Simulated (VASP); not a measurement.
# H, relaxation of the atoms: which settings are enough?

H, P1 (no. 1), 6 atoms in the cell. LDA, relaxation of the atoms; PAW potentials H (LDA set). VASP 6.6.1.

Wanted: energy within 1 meV/atom; two shortest distances of each atom within 0.01 Å.

POSCAR:
```
H
1.0
    2.6496387400      0.0000000000      0.0000000000
    0.0000000000      5.2992774800      0.0000000000
    0.0000000000      0.0000000000      2.9414787600
H
6
Direct
    0.0148670000      0.0059190000      0.1708640000
   -0.0282440000      0.0070140000      0.5069280000
   -0.0082090000      0.0027750000      0.8383340000
    0.0135220000      0.4955490000      0.1759580000
   -0.0134260000      0.4930470000      0.4850580000
    0.0214890000      0.4956970000      0.8228590000
```

The series start from Force threshold EDIFFG (eV/Å): -0.02; Electronic threshold EDIFF (eV): 1e-6; Relaxation method: conjugate gradient, POTIM 0.5; Mixing and least electronic steps: default. Each series keeps the choices made before it, and each single choice may use up half of a tolerance.

## Force threshold EDIFFG (eV/Å)

| Force threshold EDIFFG (eV/Å) | Energy less reference (meV/atom) | Two shortest distances of each atom, largest deviation (Å) | Time (s) |
|---|---|---|---|
| -0.1 | 1.3 | 0.003 | 2.9 |
| -0.05 | 0.0 | 0.003 | 4.9 |
| -0.03 | 0.0 | 0.001 | 6.6 |
| -0.02 | 0.0 | 0.001 | 6.0 |
| -0.01 | 0.0 | 0.000 | 6.4 |
| -0.005 (reference) | 0.0 | 0.000 | 6.9 |
| -0.002 | no result | no result | 66 |

Chosen: -0.05, the loosest value from which every tighter one stays within half of the tolerance (runs without a result left aside).

## Electronic threshold EDIFF (eV)

| Electronic threshold EDIFF (eV) | Energy less reference (meV/atom) | Two shortest distances of each atom, largest deviation (Å) | SCF iterations | Time (s) |
|---|---|---|---|---|
| 0.001 | 0.0 | 0.001 | 27 | 4.1 |
| 0.0001 | 0.0 | 0.000 | 28 | 4.0 |
| 1e-5 | 0.0 | 0.001 | 36 | 5.2 |
| 1e-6 | 0.0 | 0.000 | 42 | 4.9 |
| 1e-7 (reference) | 0.0 | 0.000 | 53 | 6.7 |

Chosen: 0.001, the loosest value from which every tighter one stays within half of the tolerance.

## Relaxation method

| Relaxation method | Energy less reference (meV/atom) | Two shortest distances of each atom, largest deviation (Å) | SCF iterations | Time (s) |
|---|---|---|---|---|
| conjugate gradient, POTIM 0.5 | 0.0 | 0.000 | 27 | 4.1 |
| conjugate gradient, POTIM 0.2 | 0.0 | 0.001 | 37 | 5.3 |
| conjugate gradient, POTIM 1.0 | 0.0 | 0.002 | 31 | 3.9 |
| quasi-Newton, POTIM 0.5 | 0.0 | 0.002 | 23 | 2.8 |
| quasi-Newton, POTIM 0.3, 10 steps kept | 0.0 | 0.001 | 22 | 2.6 |
| quasi-Newton, POTIM 0.5, at least 5 electronic steps | 0.0 | 0.001 | 34 | 3.4 |
| damped dynamics, POTIM 0.2, SMASS 0.4 | 0.0 | 0.001 | 39 | 5.4 |
| damped dynamics, POTIM 0.4, SMASS 0.8 | 0.1 | 0.001 | 26 | 2.8 |
| velocity quench, POTIM 0.1 | 0.3 | 0.001 | 27 | 3.4 |

Chosen: quasi-Newton, POTIM 0.3, 10 steps kept, the fastest of those that stay within half of the tolerance.

## Mixing and least electronic steps

| Mixing and least electronic steps | Energy less reference (meV/atom) | Two shortest distances of each atom, largest deviation (Å) | SCF iterations | Time (s) |
|---|---|---|---|---|
| default | 0.0 | 0.000 | 22 | 2.6 |
| MAXMIX 40 | 0.0 | 0.001 | 20 | 2.3 |
| NELMIN 4 | 0.0 | 0.001 | 25 | 2.2 |
| NELMIN 4, MAXMIX 40 | 0.0 | 0.002 | 25 | 2.4 |
| ALGO Fast | 0.0 | 0.002 | 20 | 2.2 |

Chosen: default; no other choice that stays within half of the tolerance saves 30 % of the time.

## All choices together

| Input | Energy less reference (meV/atom) | Two shortest distances of each atom, largest deviation (Å) | Time (s) |
|---|---|---|---|
| program defaults (naive) | 0.0 | 0.000 | 4.1 |
| chosen settings | 0.0 | 0.002 | 2.6 |
| reference settings throughout | 0.0 | 0.000 | 5.7 |

The tolerance is met.

## The input

INCAR:
```
SYSTEM = H
PREC = Normal
ENCUT = 300
EDIFF = 0.001
ISMEAR = 1
SIGMA = 0.1
LREAL = .FALSE.
LASPH = .TRUE.
NELM = 100
ALGO = Normal
LWAVE = .FALSE.
LCHARG = .FALSE.
GGA = CA
IBRION = 1
NSW = 150
ISIF = 2
EDIFFG = -0.05
POTIM = 0.3
KPAR = 4
NFREE = 10
```

KPOINTS:
```
k-points
0
Gamma
  8 4 8
```

Commands:
```
cat potpaw_LDA.64/H/POTCAR > POTCAR
mpirun -np 4 vasp_std > vasp.out
```

The naive input happens to agree within the tolerance here, in 4.1 s.

Limits: the start was distorted on purpose (atoms moved at random), so the space group given is the start's and not the crystal's.

The chosen input took VASP 6.6.1 2.6 s on 4 cores (Intel Xeon 6975P-C (Granite Rapids)), a shared host.

## An input that fails: ionic step far too long

It stopped.

Changes against the starting input:
```
- NELM = 100
- IBRION = 2
- NSW = 150
- POTIM = 0.5
+ NELM = 60
+ IBRION = 3
+ NSW = 30
+ POTIM = 5.0
+ SMASS = 0.4
```
